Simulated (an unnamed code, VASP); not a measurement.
# B2O3 (glassy B2O3) in two plane-wave programs

Wanted: the spread between two codes on one cell, functional and k mesh. Of the first pair: The structure shown is the start of the unnamed-code relaxation below; VASP solves that cell, so the two are compared at the walk's first step.

Main program and level: unnamed code; plane waves, with VASP 6.6.1 beside it; PBE.

## 1. The starting structure

The cell holds 150 atoms: 60 B and 90 O. Its edges and angles: a = 11.260 Å, b = 12.047 Å, c = 12.345 Å, α = 90.6°, β = 91.5°, γ = 89.4°. As first built, before any earlier steps moved the atoms or strained the cell (in the runner's words): 150 atoms (60 B, 90 O) placed at random at 1.93 g/cm^3, melted at 3000 K for 20 ps at fixed volume with the Buckingham and Coulomb pair potential of Guillot and Sator (Geochim. Cosmochim. Acta 71, 1249 (2007)) with the boron terms of Wang et al. (J. Non-Cryst. Solids 498, 294 (2018)). Quenched from 3000 K to 300 K at 100 K/ps and fixed volume, held 10 ps at zero pressure.

## 2. The unnamed code: relaxation, PBE

The unnamed code runs on its default PAW (the set named soft_2) files.

The two programs are compared at the cell with which this relaxation starts, whose forces are those of its first step.

The input, input.yaml:

```yaml
crystal:
  lattice:
    - [11.25869, 0.06072, -0.15401]
    - [0.06072, 12.04697, -0.06718]
    - [-0.15401, -0.06718, 12.34357]
  atoms:
    - { symbol: B, position: [0.36482, 0.32786, 0.63108] }
    - { symbol: B, position: [0.38656, 0.70191, 0.95216] }
    - { symbol: B, position: [0.51294, 0.93792, 0.55862] }
    - { symbol: B, position: [0.45412, 0.98564, 0.99792] }
    - { symbol: B, position: [0.27507, 0.64562, 0.61399] }
    - { symbol: B, position: [0.28261, 0.88463, 0.90826] }
    - { symbol: B, position: [0.95497, 0.52459, 0.9948] }
    - { symbol: B, position: [0.89994, 0.59549, 0.50909] }
    - { symbol: B, position: [0.25191, 0.65987, 0.34285] }
    - { symbol: B, position: [0.89864, 0.99655, 0.17413] }
    - { symbol: B, position: [0.98795, 0.95666, 0.67614] }
    - { symbol: B, position: [0.96063, 0.13758, 0.77897] }
    - { symbol: B, position: [0.62913, 0.09421, 0.92633] }
    - { symbol: B, position: [0.71411, 0.42659, 0.34397] }
    - { symbol: B, position: [0.73785, 0.57182, 0.02505] }
    - { symbol: B, position: [0.67967, 0.7431, 0.47163] }
    - { symbol: B, position: [0.08406, 0.50324, 0.16228] }
    - { symbol: B, position: [0.72012, 0.77039, 0.08079] }
    - { symbol: B, position: [0.90786, 0.32922, 0.27963] }
    - { symbol: B, position: [0.76268, 0.43923, 0.53601] }
    - { symbol: B, position: [0.70757, 0.09835, 0.11821] }
    - { symbol: B, position: [0.77375, 0.74975, 0.27312] }
    - { symbol: B, position: [0.15996, 0.15568, 0.10479] }
    - { symbol: B, position: [0.46187, 0.34266, 0.96571] }
    - { symbol: B, position: [0.54251, 0.14907, 0.25357] }
    - { symbol: B, position: [0.97292, 0.77336, 0.87477] }
    - { symbol: B, position: [0.74389, 0.23633, 0.59638] }
    - { symbol: B, position: [0.59841, 0.14496, 0.73285] }
    - { symbol: B, position: [0.43135, 0.87956, 0.16481] }
    - { symbol: B, position: [0.37032, 0.26273, 0.31699] }
[... 114 atom lines left out ...]
    - { symbol: O, position: [0.2311, 0.07376, 0.14602] }
    - { symbol: O, position: [0.01948, 0.55042, 0.24117] }
    - { symbol: O, position: [0.13668, 0.22591, 0.45444] }
    - { symbol: O, position: [0.73727, 0.81031, 0.18365] }
    - { symbol: O, position: [0.59804, 0.9604, 0.48533] }
    - { symbol: O, position: [0.32618, 0.18169, 0.37856] }
kpoints:
  mp_grid: { grid: [1, 1, 1] }
hamiltonian:
  xc: pbe
scf:
  occupations: { method: fixed }
output:
  forces: true
  eigenvalues: true
  stress: true
relax:
  f_tol: 0.05
  max_steps: 70
```

Run with:

```sh
$ dft run input.yaml --threads 4 --pin off --max-ram 8192MiB --backend cpu --events-out ev --progress --plain --runs-dir out
```

Numbers of over 12 decimals in the logs are rounded to 6 here.

Output:

```text
Warning: output.stress: scf.convergence.dr2_threshold = 1e-7 eV (the SCF's general default) is looser than the 1.08e-8 eV advised for a printed stress (1e-10 eV for each atom of the cell: 150, of which 108 are counted). What an SCF threshold leaves in a stress goes as its square root, and in the free energy as the threshold itself, and one threshold admits the most on a small cell: [figures from the program's tests c [...]
Engine: dft, x86_64-unknown-linux-gnu
Pseudopotentials: kind: paw
Pseudopotential: B, paw, valence charge 3, recommended cutoff 420 eV (normal), B.paw
Pseudopotential: O, paw, valence charge 6, recommended cutoff 420 eV (normal), O.paw
Functional definition: PBE
  parameter kappa = 0.804
  parameter beta = 0.066725
  exchange = pbe_x(kappa = kappa, mu = beta*pi^2/3)
  correlation = pbe_c(beta = beta)
Crystal: 150 atoms, lattice volume = 1673.816 Å³
Basis set: ecut = 420 eV, 32721 PW (Γ), exchange–correlation on 160×162×180 points (8 copies of the dense FFT grid, shifted against one another)
Bands: 510, of which v1, the nominal top of the filled ones, is band 360 counted from 1 (359 counted from 0)
Symmetry: 1 space group operations
Space group: P1 (ITA 1), of the structure as read, at distance tolerance 1.2e-4 Å
k-points: 1
Non-local potential: B, projectors of the file, l = 0: 2, l = 1: 2, l = 2: 1
Non-local potential: O, projectors of the file, l = 0: 2, l = 1: 2, l = 2: 1
PAW form: soft (Blöchl's): semilocal exchange-correlation on the pseudo side does not see the compensation charge
PAW one-centre angular grid: B, 110 points (default); XC on 64 Gauss nodes
PAW one-centre angular grid: O, 110 points (default); XC on 64 Gauss nodes
Initial density: superposition of atomic densities (neutral atoms: chi_scale 0, normalization atom), corrected by the library's trained network
Initial wavefunctions: pseudopotential atomic-orbital guess
Functional: x = pbe(κ = 0.804, μ = 0.219515), c = pbe(β = 0.066725)
SCF iter   1: F=—  HF=-60548.777937 eV  |F-HF|=—  |Δ(HF+E_count)|=         —  Δρ=3.81e-3  dr2=2.04e-1  ethr=1.77e-3  ⟨swp⟩=5.0  Hψ=1758  notcnv=0  defer=146
preconditioner: auto → Resta (q_TF=auto, 2.370 Å⁻¹)  ε∞=3.0  [insulator: Δε(μ)=5.671 eV  Ē_g=17.421 eV  n_scr=390 (ndim 8)  ℏωp=24.4 eV  f_vac=0.184  ε∞_Penn≈3.0]
SCF iter   2: F=—  HF=-60548.794917 eV  |F-HF|=—  |Δ(HF+E_count)|=   1.70e-2  Δρ=1.79e-3  dr2=3.70e-2  ethr=2.83e-5  ⟨swp⟩=3.0  Hψ=951  notcnv=0  defer=148
SCF iter   3: F=—  HF=-60548.808307 eV  |F-HF|=—  |Δ(HF+E_count)|=   1.34e-2  Δρ=6.26e-4  dr2=7.26e-3  ethr=5.14e-6  ⟨swp⟩=4.0  Hψ=633  notcnv=0  defer=148
SCF iter   4: F=—  HF=-60548.808831 eV  |F-HF|=—  |Δ(HF+E_count)|=   5.25e-4  Δρ=1.70e-4  dr2=5.45e-4  ethr=1.01e-6  ⟨swp⟩=2.0  Hψ=782  notcnv=0  defer=148
SCF iter   5: F=—  HF=-60548.808920 eV  |F-HF|=—  |Δ(HF+E_count)|=   8.83e-5  Δρ=9.11e-5  dr2=1.11e-4  ethr=7.57e-8  ⟨swp⟩=2.0  Hψ=663  notcnv=0  defer=148
SCF iter   6: F=-60548.808939 eV  HF=-60548.808936 eV  |F-HF|=3.24e-6  |Δ(HF+E_count)|=   1.64e-5  Δρ=2.39e-5  dr2=8.00e-6  ethr=8.68e-9  ⟨swp⟩=18.0  Hψ=3770  notcnv=0
SCF 1 converged in 6 iterations: F = -60548.808939 eV  dr2 = 8.00e-6
  greatest PAW one-centre occupation: 0.867 electrons in one spin orbital (limit 2), on the O atom at site 74 (counted from 0), in its partial waves of l = 0
relax step   1: F+E_penalty+E_count = -60548.80893914 eV  Δ(F+E_penalty+E_count) = +0.000e0 eV  max|allowed force component| = 5.009e-1 eV/Å  Δτ_max = 0.0000 Å  (6 SCF iters, dr2 threshold 6.25e-5 eV, accepted)
Initial density: handed on by an earlier stage of this run
Initial wavefunctions: those handed on with the density
iter 1 solved again at ethr=7.37e-5 eV; its pass at ethr=3.10e-3 eV (dr2=5.31e-1 eV) is discarded
SCF iter   1: F=—  HF=-60549.343075 eV  |F-HF|=—  |Δ(HF+E_count)|=         —  Δρ=7.82e-3  dr2=5.38e-1  ethr=7.37e-5  ⟨swp⟩=1.0  Hψ=1622  notcnv=0  defer=146
[...]
- { symbol: B, position: [0.144390, 0.813785, 0.413189] }
    - { symbol: B, position: [0.425804, 0.521401, 0.051442] }
    - { symbol: B, position: [0.751726, 0.832711, 0.884731] }
    - { symbol: B, position: [0.285778, 0.956207, 0.488695] }
    - { symbol: B, position: [0.087284, 0.321725, 0.423335] }
    - { symbol: B, position: [0.549403, 0.517372, 0.229876] }
    - { symbol: B, position: [0.209496, 0.457297, 0.531609] }
    - { symbol: B, position: [0.493501, 0.483381, 0.680036] }
    - { symbol: B, position: [0.114759, 0.280730, 0.804074] }
    - { symbol: B, position: [0.496333, 0.641485, 0.555328] }
    - { symbol: B, position: [0.619300, 0.033685, 0.406492] }
    - { symbol: B, position: [0.267111, 0.244335, 0.944200] }
    - { symbol: B, position: [0.044621, 0.482883, 0.812233] }
    - { symbol: B, position: [0.829566, 0.098134, 0.466186] }
    - { symbol: B, position: [0.225594, 0.151504, 0.439823] }
    - { symbol: B, position: [0.197292, 0.979467, 0.746431] }
    - { symbol: B, position: [0.861869, 0.263791, 0.913549] }
    - { symbol: O, position: [0.500036, 0.794101, 0.217082] }
    - { symbol: O, position: [0.872525, 0.211563, 0.815820] }
    - { symbol: O, position: [0.522454, 0.532905, 0.585023] }
    - { symbol: O, position: [0.659283, 0.499028, 0.983707] }
    - { symbol: O, position: [0.302009, 0.387284, 0.555549] }
    - { symbol: O, position: [0.385162, 0.629379, 0.041056] }
    - { symbol: O, position: [0.247325, 0.851640, 0.461796] }
    - { symbol: O, position: [0.108807, 0.421467, 0.475572] }
    - { symbol: O, position: [0.143113, 0.891672, 0.099436] }
    - { symbol: O, position: [0.539864, 0.887654, 0.654563] }
    - { symbol: O, position: [0.881858, 0.695643, 0.254279] }
    - { symbol: O, position: [0.954464, 0.524088, 0.875537] }
    - { symbol: O, position: [0.498675, 0.941796, 0.098256] }
    - { symbol: O, position: [0.193629, 0.914972, 0.838425] }
    - { symbol: O, position: [0.344766, 0.715931, 0.310996] }
    - { symbol: O, position: [0.495034, 0.541838, 0.776484] }
    - { symbol: O, position: [0.527173, 0.613179, 0.284382] }
    - { symbol: O, position: [0.754629, 0.775462, 0.557520] }
    - { symbol: O, position: [0.835601, 0.181851, 0.542471] }
    - { symbol: O, position: [0.780767, 0.347287, 0.928830] }
    - { symbol: O, position: [0.854014, 0.569978, 0.036803] }
    - { symbol: O, position: [0.679831, 0.671471, 0.067779] }
    - { symbol: O, position: [0.897755, 0.318220, 0.167252] }
    - { symbol: O, position: [0.655838, 0.182171, 0.641291] }
[...]
- { symbol: O, position: [0.917331, 0.877601, 0.628675] }
    - { symbol: O, position: [0.973002, 0.973738, 0.263953] }
    - { symbol: O, position: [0.223121, 0.070231, 0.154977] }
    - { symbol: O, position: [0.019196, 0.548082, 0.234286] }
    - { symbol: O, position: [0.135123, 0.223904, 0.458339] }
    - { symbol: O, position: [0.742368, 0.820025, 0.185608] }
    - { symbol: O, position: [0.598958, 0.958038, 0.486750] }
    - { symbol: O, position: [0.327855, 0.174764, 0.386161] }
```

Run time: 81 s. Hardware: 4 threads of AMD EPYC 9R45 (Zen 5), shared host; peak memory 2.5 GiB.

The column dr2 measures how far the density is from self-consistency, as an energy; F and HF (Harris–Foulkes) agree once it is small.

## 3. VASP: single point, PBE, start cell, pair 1

The same cell, functional and mesh now go to VASP, with its own data sets.

Lines of VASP's logs that name or quote its potential files are left out.

The input, INCAR:

```
SYSTEM = B2O3
PREC = Accurate
ENCUT = 520
EDIFF = 1E-06
NELM = 120
ISMEAR = 0
SIGMA = 0.01
LREAL = Auto
ALGO = Normal
GGA = PE
NBANDS = 465
LORBIT = 11
LWAVE = .FALSE.
LCHARG = .FALSE.
ISIF = 2
LASPH = .TRUE.
GGA_COMPAT = .FALSE.
EFERMI = MIDGAP
```

The input, POSCAR:

```
B2O3
1.0
   11.2586900000      0.0607200000     -0.1540100000
    0.0607200000     12.0469700000     -0.0671800000
   -0.1540100000     -0.0671800000     12.3435700000
B O
60 90
Direct
    0.3648191076      0.3278620524      0.6310825445
    0.3865567473      0.7019104862      0.9521627820
    0.5129445041      0.9379190232      0.5586234763
    0.4541239827      0.9856391804      0.9979167190
    0.2750727439      0.6456183982      0.6139906524
    0.2826142263      0.8846337697      0.9082587220
    0.9549740107      0.5245920616      0.9948027712
    0.8999401330      0.5954905169      0.5090913595
    0.2519063427      0.6598702488      0.3428526900
    0.8986397750      0.9965520326      0.1741269242
    0.9879519323      0.9566583854      0.6761433513
    0.9606282472      0.1375783252      0.7789714700
    0.6291268119      0.0942087743      0.9263301270
    0.7141125999      0.4265925044      0.3439717169
    0.7378511788      0.5718185385      0.0250536295
    0.6796718488      0.7431009148      0.4716299888
    0.0840627640      0.5032383989      0.1622832019
    0.7201161493      0.7703930652      0.0807918693
    0.9078565832      0.3292164345      0.2796302652
    0.7626802673      0.4392307075      0.5360092669
    0.7075720623      0.0983465408      0.1182137821
    0.7737523740      0.7497458471      0.2731165724
    0.1599640983      0.1556762270      0.1047909478
    0.4618675116      0.3426614358      0.9657135019
    0.5425143713      0.1490659811      0.2535706356
    0.9729164566      0.7733638922      0.8747707065
    0.7438874466      0.2363329434      0.5963787586
    0.5984057276      0.1449574242      0.7328510881
    0.4313534695      0.8795639097      0.1648082241
    0.3703243064      0.2627307342      0.3169896470
[... 114 atom lines left out ...]
    0.2311024069      0.0737594016      0.1460231714
    0.0194801255      0.5504221270      0.2411682757
    0.1366829750      0.2259099153      0.4544412332
    0.7372688827      0.8103091954      0.1836489243
    0.5980385383      0.9603984795      0.4853315115
    0.3261808648      0.1816909760      0.3785566991
```

The input, KPOINTS:

```
Automatic mesh
0
Gamma
1 1 1
0 0 0
```

The projector-augmented-wave data sets are B and O (PBE family, release 64).

Run with:

```sh
$ export OMP_NUM_THREADS=3
$ mpirun -np 1 vasp_gam
```

Output:

```text
[banner, memory and clock lines left out]
running    1 mpi-ranks, on    1 nodes
[...]
Offloading initialized ...    1 GPUs detected
[...]
LDA part: xc-table for (Slater+PW92), standard interpolation
 POSCAR, INCAR and KPOINTS ok, starting setup
[...]
entering main loop
       N       E                     dE             d eps       ncg     rms          rms(c)
DAV:   1     0.670595589800E+04    0.67060E+04   -0.44282E+05   962   0.154E+03
DAV:   2    -0.747448054792E+03   -0.74534E+04   -0.71721E+04  1148   0.397E+02
DAV:   3    -0.130494082303E+04   -0.55749E+03   -0.55248E+03  1076   0.114E+02
DAV:   4    -0.131517225995E+04   -0.10231E+02   -0.10195E+02  1076   0.166E+01
[...]
DAV:  16    -0.119712687009E+04    0.36090E-05   -0.84445E-05  1060   0.225E-02    0.117E-02
DAV:  17    -0.119712686719E+04    0.29023E-05   -0.90292E-06  1060   0.113E-02    0.465E-03
DAV:  18    -0.119712686708E+04    0.11038E-06   -0.42955E-06  1004   0.609E-03
   1 F= -.11971269E+04 E0= -.11971269E+04  d E =0.000000E+00
```

Parts of OUTCAR (step 3):

```text
  FREE ENERGIE OF THE ION-ELECTRON SYSTEM (eV)
  ---------------------------------------------------
  free  energy   TOTEN  =     -1197.1268670802 eV

  energy  without entropy=    -1197.1268670802  energy(sigma->0) =    -1197.12686708
```

The run ends at a pressure of 5.52 GPa, with forces up to 0.55 eV/Å.

## 4. Differences

Known differences besides the potentials themselves: fixed occupations in the unnamed code, narrow Gaussian smearing in VASP; the cutoff is 420 eV in the unnamed code and 520 eV in VASP (PREC = Accurate, projectors in real space). Total energies have different zeros and are not compared.

Forces on 10 of the 150 atoms, those with the largest forces and the largest differences (eV/Å; atoms numbered as in POSCAR):

```
atom         unnamed x, y, z            VASP x, y, z
 B20    -0.023, 0.030, 0.042    -0.048, 0.028, 0.135
 B41    -0.006, 0.035, 0.031     0.016, 0.121, 0.094
 B53    0.032, 0.056, -0.036    0.063, 0.120, -0.105
 O95   -0.098, -0.164, 0.501   -0.098, -0.170, 0.509
 O96    0.194, -0.444, 0.173    0.177, -0.441, 0.174
O108  -0.459, -0.252, -0.021  -0.466, -0.255, -0.030
O109    0.321, 0.258, -0.310    0.312, 0.254, -0.312
O111   0.275, -0.209, -0.358   0.272, -0.220, -0.365
O125    -0.453, 0.246, 0.129    -0.450, 0.250, 0.131
O131   -0.313, 0.092, -0.434   -0.314, 0.088, -0.434
```

The forces differ by 24 meV/Å r.m.s., which is 14.3 % of the r.m.s. force of 0.172 eV/Å (both taken over all components).

## 5. The unnamed code: relaxation, PBE

This run makes the geometry at which the two programs are then compared.

The structure compared here is the end of the unnamed-code relaxation.

This is the run of step 2 again, met here at its other cell.

## 6. VASP: single point, PBE, relaxed atoms in a fixed cell, pair 2

The same cell, functional and mesh now go to VASP, with its own data sets.

Edit INCAR of step 3 so:

```diff
@@ -2,3 +2,3 @@
 PREC = Accurate
-ENCUT = 520
+ENCUT = 600
 EDIFF = 1E-06
```

The input, POSCAR:

```
B2O3
1.0
   11.2586900000      0.0607200000     -0.1540100000
    0.0607200000     12.0469700000     -0.0671800000
   -0.1540100000     -0.0671800000     12.3435700000
B O
60 90
Direct
    0.3653400000      0.3261600000      0.6301700000
    0.3849800000      0.7006200000      0.9549800000
    0.5099500000      0.9354800000      0.5576200000
    0.4576100000      0.9858500000      0.0025500000
    0.2760900000      0.6485800000      0.6137200000
    0.2799600000      0.8856500000      0.9132500000
    0.9507800000      0.5290500000      0.9858300000
    0.9043300000      0.5958500000      0.5060900000
    0.2517300000      0.6530800000      0.3396200000
    0.9074800000      0.0035500000      0.1735300000
    0.9859300000      0.9580600000      0.6773600000
    0.9586200000      0.1418700000      0.7755300000
    0.6318000000      0.0967300000      0.9270900000
    0.7139300000      0.4215700000      0.3446300000
    0.7335000000      0.5787200000      0.0261700000
    0.6822600000      0.7415700000      0.4724000000
    0.0836100000      0.5037900000      0.1524300000
    0.7209400000      0.7788800000      0.0827600000
    0.9088600000      0.3296600000      0.2793200000
    0.7643100000      0.4414600000      0.5372100000
    0.7134300000      0.1038800000      0.1193400000
    0.7789000000      0.7548700000      0.2732400000
    0.1564500000      0.1495300000      0.1017300000
    0.4564900000      0.3418300000      0.9679500000
    0.5434800000      0.1486300000      0.2539500000
    0.9713400000      0.7739100000      0.8758300000
    0.7466600000      0.2383500000      0.5966000000
    0.5998600000      0.1453200000      0.7311800000
    0.4368600000      0.8812700000      0.1729100000
    0.3651500000      0.2552500000      0.3184600000
[... 114 atom lines left out ...]
    0.2231200000      0.0702300000      0.1549800000
    0.0192000000      0.5480800000      0.2342900000
    0.1351200000      0.2239000000      0.4583400000
    0.7423700000      0.8200200000      0.1856100000
    0.5989600000      0.9580400000      0.4867500000
    0.3278500000      0.1747600000      0.3861600000
```

KPOINTS is that of step 3.

Output:

```text
[... set-up lines as in an earlier step ...]
 entering main loop
       N       E                     dE             d eps       ncg     rms          rms(c)
DAV:   1     0.726594238526E+04    0.72659E+04   -0.47473E+05   946   0.173E+03
DAV:   2    -0.683902056759E+03   -0.79498E+04   -0.76380E+04  1147   0.418E+02
DAV:   3    -0.129966040924E+04   -0.61576E+03   -0.61008E+03  1060   0.122E+02
DAV:   4    -0.131152704439E+04   -0.11867E+02   -0.11821E+02  1068   0.180E+01
[...]
DAV:  16    -0.119826470874E+04    0.34177E-05   -0.68855E-05  1044   0.203E-02    0.105E-02
DAV:  17    -0.119826470640E+04    0.23364E-05   -0.71619E-06  1068   0.106E-02    0.451E-03
DAV:  18    -0.119826470638E+04    0.19554E-07   -0.41188E-06   980   0.571E-03
   1 F= -.11982647E+04 E0= -.11982647E+04  d E =0.000000E+00
```

Parts of OUTCAR (step 6):

```text
  FREE ENERGIE OF THE ION-ELECTRON SYSTEM (eV)
  ---------------------------------------------------
  free  energy   TOTEN  =     -1198.2647063846 eV

  energy  without entropy=    -1198.2647063846  energy(sigma->0) =    -1198.26470638
```

The run ends at a pressure of 0.95 GPa, with forces up to 0.097 eV/Å.

## 7. Comparison

What differs besides the data sets and the points named for the pairs above, as far as they apply: the cutoff is 420 eV in the unnamed code and 600 eV in VASP (PREC = Accurate, projectors in real space). Total energies have different zeros and are not compared.

Compared:

```
              quantity  unnamed  VASP  difference
        pressure (GPa)    1.10   0.95       +0.15
gap on the k mesh (eV)   5.700  5.668      +0.032
```

Forces on 7 of the 150 atoms, those with the largest forces and the largest differences (eV/Å; atoms numbered as in POSCAR):

```
atom         unnamed x, y, z            VASP x, y, z
 B11   -0.002, 0.003, -0.001  -0.050, -0.041, -0.053
 B20    0.006, -0.002, 0.004    -0.018, 0.005, 0.087
 B35  -0.003, -0.002, -0.002   -0.019, -0.074, 0.018
 B36     0.001, 0.001, 0.000   -0.010, 0.070, -0.044
 B41  -0.002, -0.002, -0.006     0.013, 0.079, 0.054
 B43   0.011, -0.003, -0.003   0.065, -0.044, -0.018
 B53   -0.001, 0.005, -0.002    0.023, 0.057, -0.063
```

The forces differ by 22 meV/Å r.m.s., where the r.m.s. force is 0.005 eV/Å in the unnamed code and 0.022 eV/Å in VASP: the atoms lie near their places of rest in the unnamed code, so a percentage would say little (all taken over all components). A gap on the mesh is an upper bound, since the band edges may lie between its points.

## 8. What came out

| Item | Value |
| --- | --- |
| r.m.s. force difference (single point, PBE, start cell, pair 1) | 24 meV/Å |
| r.m.s. force difference (single point, PBE, relaxed atoms in a fixed cell, pair 2) | 22 meV/Å |

**Reading.** The r.m.s. force difference is 24 meV/Å (single point, PBE, start cell, pair 1), beyond the 12 meV/Å picked in this series as the mark of a large difference. What causes the difference of the single point, PBE, start cell, pair 1 pair stays open here. What causes the difference of the single point, PBE, relaxed atoms in a fixed cell, pair 2 pair stays open here. How closely two codes agree says nothing of how well the functional describes the real material.

[Lines on the potential files, build, host, timing and source positions are cut from VASP's logs without a mark.]

[Logs are printed without paths, hosts, clocks, repeated set-up lines and the standing remarks that a program may print on its own settings, such as how far it seeks lower states.]

[Hosts, paths, dates, database ids (printed as entryN), source tags and the programs' standing remarks are cut or masked in the printed files.]

[VASP runs that did not converge can be left out without a line of their own.]
